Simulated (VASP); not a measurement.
# Vibrations of CaF2 (Fluorite) at several levels of theory

Aim: the vibrations of CaF2 (Fluorite) at the zone centre, at several levels of theory. The starting structure is a measured crystal structure from the Crystallography Open Database.

Method: Kohn-Sham DFT with plane waves and PAW; LDA, PBEsol, PBE, PBEsol + D3(BJ), r2SCAN and r2SCAN + rVV10, in VASP 6.6.1.

**1. Starting point**

Symmetry: Fm-3m, No. 225, cubic system. The conventional cell has a = 5.462 Å, b = 5.462 Å, c = 5.462 Å, α = 90.00°, β = 90.00°, γ = 90.00°. Nearest to Ca lie 8 F at 2.37 Å. F has 4 Ca at 2.37 Å nearest. Farther neighbours and most contacts between anions are not listed.

**2. Modes with LDA**

LDA, the lowest rung, knows the local density alone. The cell comes from a relaxation at this level, not shown (38.01 Å³).

INCAR

```
SYSTEM = CaF2
PREC = Accurate
ENCUT = 520
EDIFF = 1E-08
NELM = 100
ISMEAR = 0
SIGMA = 0.03
LREAL = .FALSE.
ALGO = Normal
GGA = CA
NBANDS = 18
LORBIT = 11
LWAVE = .FALSE.
LCHARG = .FALSE.
KPAR = 2
IBRION = 8
LEPSILON = .TRUE.
ISIF = 2
```

POSCAR

```
CaF2
1.0
    0.0000000000      2.6685766501      2.6685766501
    2.6685766501      0.0000000000      2.6685766501
    2.6685766501      2.6685766501      0.0000000000
Ca F
1 2
Direct
    0.0000000000      0.0000000000      0.0000000000
    0.7500000000      0.7500000000      0.7500000000
    0.2500000000      0.2500000000      0.2500000000
```

KPOINTS

```
Automatic mesh
0
Gamma
8 8 8
0 0 0
```

PAW data sets: Ca_sv and F (LDA family, release 64).

Started as:

```console
$ mpirun -np 2 vasp_std
```

Output:

```text
[banner, memory and clock lines left out]
running    2 mpi-ranks, on    1 nodes
 distrk:  each k-point on    1 cores,    2 groups
 distr:  one band on    1 cores,    1 groups

 POSCAR found type information on POSCAR CaF
 POSCAR found :  2 types and       3 ions
 LDA part: xc-table for (Slater(with rela. corr.)+CA(PZ))
 , standard interpolation
 POSCAR, INCAR and KPOINTS ok, starting setup
 FFT: planning ... GRIDC
 FFT: planning ... GRID_SOFT
 FFT: planning ... GRID
 WAVECAR not read
 entering main loop
       N       E                     dE             d eps       ncg     rms          rms(c)
DAV:   1     0.218374828174E+03    0.21837E+03   -0.13787E+04  1044   0.137E+03
DAV:   2    -0.950956078764E+01   -0.22788E+03   -0.22236E+03  1280   0.373E+02
DAV:   3    -0.199258480854E+02   -0.10416E+02   -0.10382E+02  1130   0.843E+01
DAV:   4    -0.202848810370E+02   -0.35903E+00   -0.35870E+00  1720   0.121E+01
DAV:   5    -0.202875502698E+02   -0.26692E-02   -0.26692E-02  1162   0.116E+00    0.770E+00
DAV:   6    -0.190689494991E+02    0.12186E+01   -0.53186E+00  1074   0.164E+01    0.303E+00
DAV:   7    -0.190270193715E+02    0.41930E-01   -0.15580E-01  1222   0.373E+00    0.165E+00
DAV:   8    -0.190067815701E+02    0.20238E-01   -0.30832E-02  1284   0.195E+00    0.169E-01
DAV:   9    -0.190071993592E+02   -0.41779E-03   -0.42646E-03  1406   0.506E-01    0.112E-01
DAV:  10    -0.190073422127E+02   -0.14285E-03   -0.40274E-04  1174   0.170E-01    0.215E-02
DAV:  11    -0.190073483374E+02   -0.61248E-05   -0.24833E-05  1192   0.520E-02    0.973E-03
DAV:  12    -0.190073475540E+02    0.78343E-06   -0.90759E-06  1654   0.281E-02    0.313E-03
DAV:  13    -0.190073476424E+02   -0.88360E-07   -0.10381E-06  1156   0.106E-02    0.192E-03
DAV:  14    -0.190073475841E+02    0.58293E-07   -0.30478E-07  1156   0.408E-03    0.273E-04
DAV:  15    -0.190073475842E+02   -0.13370E-09   -0.30922E-09   610   0.624E-04
   1 F= -.19007348E+02 E0= -.19007348E+02  d E =-.204624E-30
 Linear response reoptimize wavefunctions to high precision
DAV:   1    -0.190073475842E+02    0.43201E-10   -0.12559E-09   948   0.357E-04
DAV:   2    -0.190073475843E+02   -0.77307E-10   -0.34181E-10   548   0.134E-04
 Linear response G [H, r] |phi>, progress :
  Direction:   1
       N       E                     dE             d eps       ncg     rms
RMM:   1    -0.812364928607E+02   -0.81236E+02    0.54853E+02  1919   0.151E+02
RMM:   2    -0.819782633031E+02   -0.74177E+00   -0.12530E+01  1726   0.296E+01
RMM:   3    -0.827238087758E+02   -0.74555E+00   -0.41852E+00  2211   0.860E+00
RMM:   4    -0.828829854972E+02   -0.15918E+00   -0.75950E-01  2458   0.313E+00
RMM:   5    -0.829149406761E+02   -0.31955E-01   -0.13491E-01  2421   0.116E+00
RMM:   6    -0.829193371775E+02   -0.43965E-02   -0.28403E-02  2455   0.497E-01
RMM:   7    -0.829204275100E+02   -0.10903E-02   -0.61544E-03  2441   0.218E-01
RMM:   8    -0.829205896731E+02   -0.16216E-03    0.26540E-03  2343   0.984E-02
RMM:   9    -0.829206773925E+02   -0.87719E-04   -0.17346E-02  2355   0.458E-02
RMM:  10    -0.829206844894E+02   -0.70969E-05   -0.16559E-04  2350   0.224E-02
RMM:  11    -0.829206995557E+02   -0.15066E-04   -0.69702E-03  2367   0.106E-02
RMM:  12    -0.829206951110E+02    0.44447E-05   -0.12999E-03  2312   0.523E-03
RMM:  13    -0.829206962503E+02   -0.11393E-05   -0.20317E-03  2220   0.260E-03
RMM:  14    -0.829206940397E+02    0.22106E-05   -0.47154E-04  2053   0.127E-03
RMM:  15    -0.829206950895E+02   -0.10498E-05   -0.53703E-04  1835   0.650E-04
RMM:  16    -0.829206943511E+02    0.73842E-06   -0.11037E-04  1648   0.342E-04
RMM:  17    -0.829206945574E+02   -0.20631E-06   -0.13156E-04  1476   0.189E-04
RMM:  18    -0.829206943512E+02    0.20619E-06   -0.26498E-05  1354   0.113E-04
RMM:  19    -0.829206944646E+02   -0.11340E-06   -0.30054E-05  1197   0.771E-05
RMM:  20    -0.829206942962E+02    0.16842E-06   -0.25515E-06  1043   0.603E-05
RMM:  21    -0.829206943038E+02   -0.76077E-08   -0.82694E-07   980   0.537E-05
RMM:  22    -0.829206943072E+02   -0.33592E-08   -0.53692E-07   929   0.507E-05
RMM:  23    -0.829206943070E+02    0.17096E-09    0.26791E-08   902   0.487E-05
 Linear response G [H, r] |phi>, progress :
  Direction:   2
       N       E                     dE             d eps       ncg     rms
RMM:   1    -0.806230474982E+02   -0.80623E+02    0.57003E+02  1904   0.151E+02
RMM:   2    -0.809542740681E+02   -0.33123E+00   -0.13075E+01  1729   0.297E+01
RMM:   3    -0.816569315263E+02   -0.70266E+00   -0.38452E+00  2200   0.831E+00
RMM:   4    -0.818153944368E+02   -0.15846E+00   -0.72651E-01  2430   0.310E+00
RMM:   5    -0.818466996536E+02   -0.31305E-01   -0.12532E-01  2386   0.117E+00
RMM:   6    -0.818512569616E+02   -0.45573E-02   -0.28442E-02  2428   0.517E-01
RMM:   7    -0.818523643314E+02   -0.11074E-02   -0.67071E-03  2399   0.229E-01
RMM:   8    -0.818525399586E+02   -0.17563E-03    0.94115E-03  2309   0.108E-01
RMM:   9    -0.818526392531E+02   -0.99294E-04   -0.10250E-02  2309   0.517E-02
RMM:  10    -0.818526551317E+02   -0.15879E-04    0.81087E-03  2318   0.253E-02
RMM:  11    -0.818526653896E+02   -0.10258E-04   -0.16321E-03  2329   0.121E-02
RMM:  12    -0.818526614396E+02    0.39499E-05   -0.59807E-06  2315   0.607E-03
RMM:  13    -0.818526636761E+02   -0.22365E-05   -0.23762E-04  2204   0.294E-03
[...]
change of polarisation eV/A/(eV/A) component  2 :     0.000     0.285    -0.002
 dielectric tensor                  component  2 :     0.002     2.359    -0.009
 Linear response to external field, progress :
  Direction:   3
       N       E                     dE             d eps       ncg     rms          rms(c)
RMM:   1    -0.150806209401E+00   -0.15081E+00   -0.20618E-01  4480   0.361E+00
RMM:   2    -0.153290365195E+00   -0.24842E-02   -0.23393E-02  3909   0.790E-01    0.683E-01
RMM:   3    -0.145966024595E+00    0.73243E-02   -0.92568E-03  3792   0.705E-01    0.335E-01
RMM:   4    -0.148255867385E+00   -0.22898E-02   -0.46258E-03  4105   0.531E-01    0.101E-01
RMM:   5    -0.150872694865E+00   -0.26168E-02   -0.18234E-03  4355   0.240E-01    0.205E-02
RMM:   6    -0.151270092987E+00   -0.39740E-03   -0.41205E-04  4696   0.899E-02    0.113E-02
RMM:   7    -0.151356738450E+00   -0.86645E-04   -0.71215E-05  4591   0.384E-02    0.326E-03
RMM:   8    -0.151326602580E+00    0.30136E-04   -0.30215E-05  4777   0.177E-02    0.299E-03
RMM:   9    -0.151330323483E+00   -0.37209E-05   -0.12838E-05  4940   0.810E-03    0.314E-03
RMM:  10    -0.151328061057E+00    0.22624E-05   -0.76543E-06  4789   0.441E-03    0.561E-03
RMM:  11    -0.151341195207E+00   -0.13134E-04   -0.22240E-06  4321   0.377E-03    0.110E-03
RMM:  12    -0.151344607145E+00   -0.34119E-05   -0.10098E-06  4700   0.182E-03    0.792E-04
RMM:  13    -0.151345369230E+00   -0.76208E-06   -0.84279E-07  4757   0.669E-04    0.883E-04
RMM:  14    -0.151345931846E+00   -0.56262E-06   -0.29594E-07  4293   0.394E-04    0.617E-04
RMM:  15    -0.151345816268E+00    0.11558E-06   -0.24103E-07  4511   0.213E-04    0.410E-04
RMM:  16    -0.151345458007E+00    0.35826E-06   -0.10834E-07  4146   0.151E-04    0.208E-04
RMM:  17    -0.151345238402E+00    0.21960E-06   -0.60449E-08  3912   0.116E-04    0.673E-05
RMM:  18    -0.151345114015E+00    0.12439E-06   -0.13734E-08  3342   0.710E-05    0.105E-05
RMM:  19    -0.151345057156E+00    0.56859E-07   -0.12150E-09  2060   0.471E-05    0.106E-06
 change of polarisation eV/A/(eV/A) component  3 :    -0.000    -0.001     0.285
 dielectric tensor                  component  3 :    -0.001    -0.004     2.359
 Linear response DOF=           2
 Linear response progress:
  Degree of freedom:   1/  2
       N       E                     dE             d eps       ncg     rms          rms(c)
RMM:   1    -0.440035526312E+00   -0.44004E+00    0.23650E-01  2526   0.944E+00
RMM:   2    -0.403364714334E+00    0.36671E-01   -0.46632E-02  3310   0.195E+00    0.215E-01
RMM:   3    -0.404277716888E+00   -0.91300E-03   -0.20211E-02  4249   0.583E-01    0.156E-01
RMM:   4    -0.404631358322E+00   -0.35364E-03   -0.33773E-03  4617   0.245E-01    0.823E-02
RMM:   5    -0.404388577650E+00    0.24278E-03   -0.37347E-04  4367   0.113E-01    0.963E-03
RMM:   6    -0.404470423134E+00   -0.81845E-04   -0.17347E-04  4823   0.528E-02    0.113E-02
RMM:   7    -0.404460004408E+00    0.10419E-04   -0.30944E-05  4902   0.229E-02    0.782E-03
RMM:   8    -0.404431315244E+00    0.28689E-04   -0.12500E-05  4752   0.121E-02    0.337E-03
RMM:   9    -0.404418362674E+00    0.12953E-04   -0.63970E-06  4784   0.695E-03    0.109E-03
RMM:  10    -0.404416734965E+00    0.16277E-05   -0.59482E-06  5065   0.404E-03    0.795E-04
RMM:  11    -0.404413701528E+00    0.30334E-05   -0.33397E-06  4649   0.266E-03    0.145E-04
RMM:  12    -0.404413150472E+00    0.55106E-06   -0.20006E-06  5014   0.174E-03    0.523E-05
RMM:  13    -0.404413251220E+00   -0.10075E-06   -0.85202E-07  5267   0.118E-03    0.669E-05
RMM:  14    -0.404413299437E+00   -0.48218E-07   -0.60581E-07  5016   0.853E-04    0.934E-05
[...]
RMM:  18    -0.404413344340E+00   -0.27769E-07    0.52353E-08  4429   0.312E-04    0.130E-04
RMM:  19    -0.404413606048E+00   -0.26171E-06    0.12304E-07  4112   0.264E-04    0.106E-04
RMM:  20    -0.404414015874E+00   -0.40983E-06    0.10525E-07  4306   0.226E-04    0.634E-05
RMM:  21    -0.404414351045E+00   -0.33517E-06    0.14810E-07  4431   0.181E-04    0.291E-05
RMM:  22    -0.404414502847E+00   -0.15180E-06    0.13457E-07  4535   0.133E-04    0.153E-05
RMM:  23    -0.404414597976E+00   -0.95129E-07    0.12064E-07  4614   0.106E-04    0.380E-06
RMM:  24    -0.404414613260E+00   -0.15284E-07    0.98119E-08  4509   0.806E-05    0.754E-07
RMM:  25    -0.404414612825E+00    0.43488E-09    0.83482E-08  4091   0.644E-05    0.102E-06
 first order change of Fermi-energy  -0.19846E-04
 force on displaced ion       1 direction 1 :  -5.709   0.000   0.000
 Born effective charge ion    1 direction 1 :   2.376   0.000   0.000
 Linear response progress:
  Degree of freedom:   2/  2
       N       E                     dE             d eps       ncg     rms          rms(c)
RMM:   1    -0.535028852849E+00   -0.53503E+00    0.49235E-01  6824   0.449E+00
RMM:   2    -0.522235102886E+00    0.12794E-01   -0.14036E-02  5727   0.905E-01    0.891E-02
RMM:   3    -0.523526840385E+00   -0.12917E-02   -0.14618E-03  6899   0.208E-01    0.459E-02
RMM:   4    -0.525169774442E+00   -0.16429E-02   -0.62184E-04  6760   0.132E-01    0.999E-03
RMM:   5    -0.525316188065E+00   -0.14641E-03   -0.20370E-04  8100   0.506E-02    0.389E-03
RMM:   6    -0.525294390978E+00    0.21797E-04   -0.28198E-05  8265   0.194E-02    0.158E-03
RMM:   7    -0.525282723626E+00    0.11667E-04   -0.49831E-06  8226   0.798E-03    0.505E-04
RMM:   8    -0.525283256872E+00   -0.53325E-06   -0.98831E-07  8448   0.344E-03    0.181E-04
RMM:   9    -0.525284349314E+00   -0.10924E-05    0.10579E-06  8398   0.152E-03    0.754E-05
RMM:  10    -0.525284053778E+00    0.29554E-06   -0.17258E-06  8521   0.725E-04    0.445E-05
RMM:  11    -0.525284105609E+00   -0.51830E-07   -0.24469E-08  8686   0.343E-04    0.115E-05
RMM:  12    -0.525284083373E+00    0.22236E-07   -0.19726E-07  8971   0.164E-04    0.672E-06
RMM:  13    -0.525284032160E+00    0.51213E-07   -0.66574E-08  8773   0.782E-05    0.683E-06
RMM:  14    -0.525284084655E+00   -0.52494E-07   -0.16422E-08  8736   0.380E-05    0.251E-06
RMM:  15    -0.525284102962E+00   -0.18307E-07    0.26839E-09  8899   0.187E-05    0.105E-06
RMM:  16    -0.525284095392E+00    0.75696E-08    0.24415E-09  8019   0.902E-06    0.168E-06
 first order change of Fermi-energy   0.39593E-04
 force on displaced ion       2 direction 1 :  -5.452   0.000   0.000
 Born effective charge ion    2 direction 1 :  -1.189   0.000   0.000
 Born effective charges drift removed
 Linear response finished
```

The job ended after 5.4 min (2 MPI ranks of Intel Xeon Platinum 8488C (Sapphire Rapids), shared host; peak memory 0.68 GiB; 11 min of CPU time).

The logs omit lines about the potential files and the build; timing stands in the text.

[end of part 1 of 3]

[Lines on the potential files, build, host, timing and source positions are cut from VASP's logs without a mark.]

[Logs are printed without paths, hosts, clocks, repeated set-up lines and the standing remarks that a program may print on its own settings, such as how far it seeks lower states.]

[Hosts, paths, dates, database ids (printed as entryN), source tags and the programs' standing remarks are cut or masked in the printed files.]
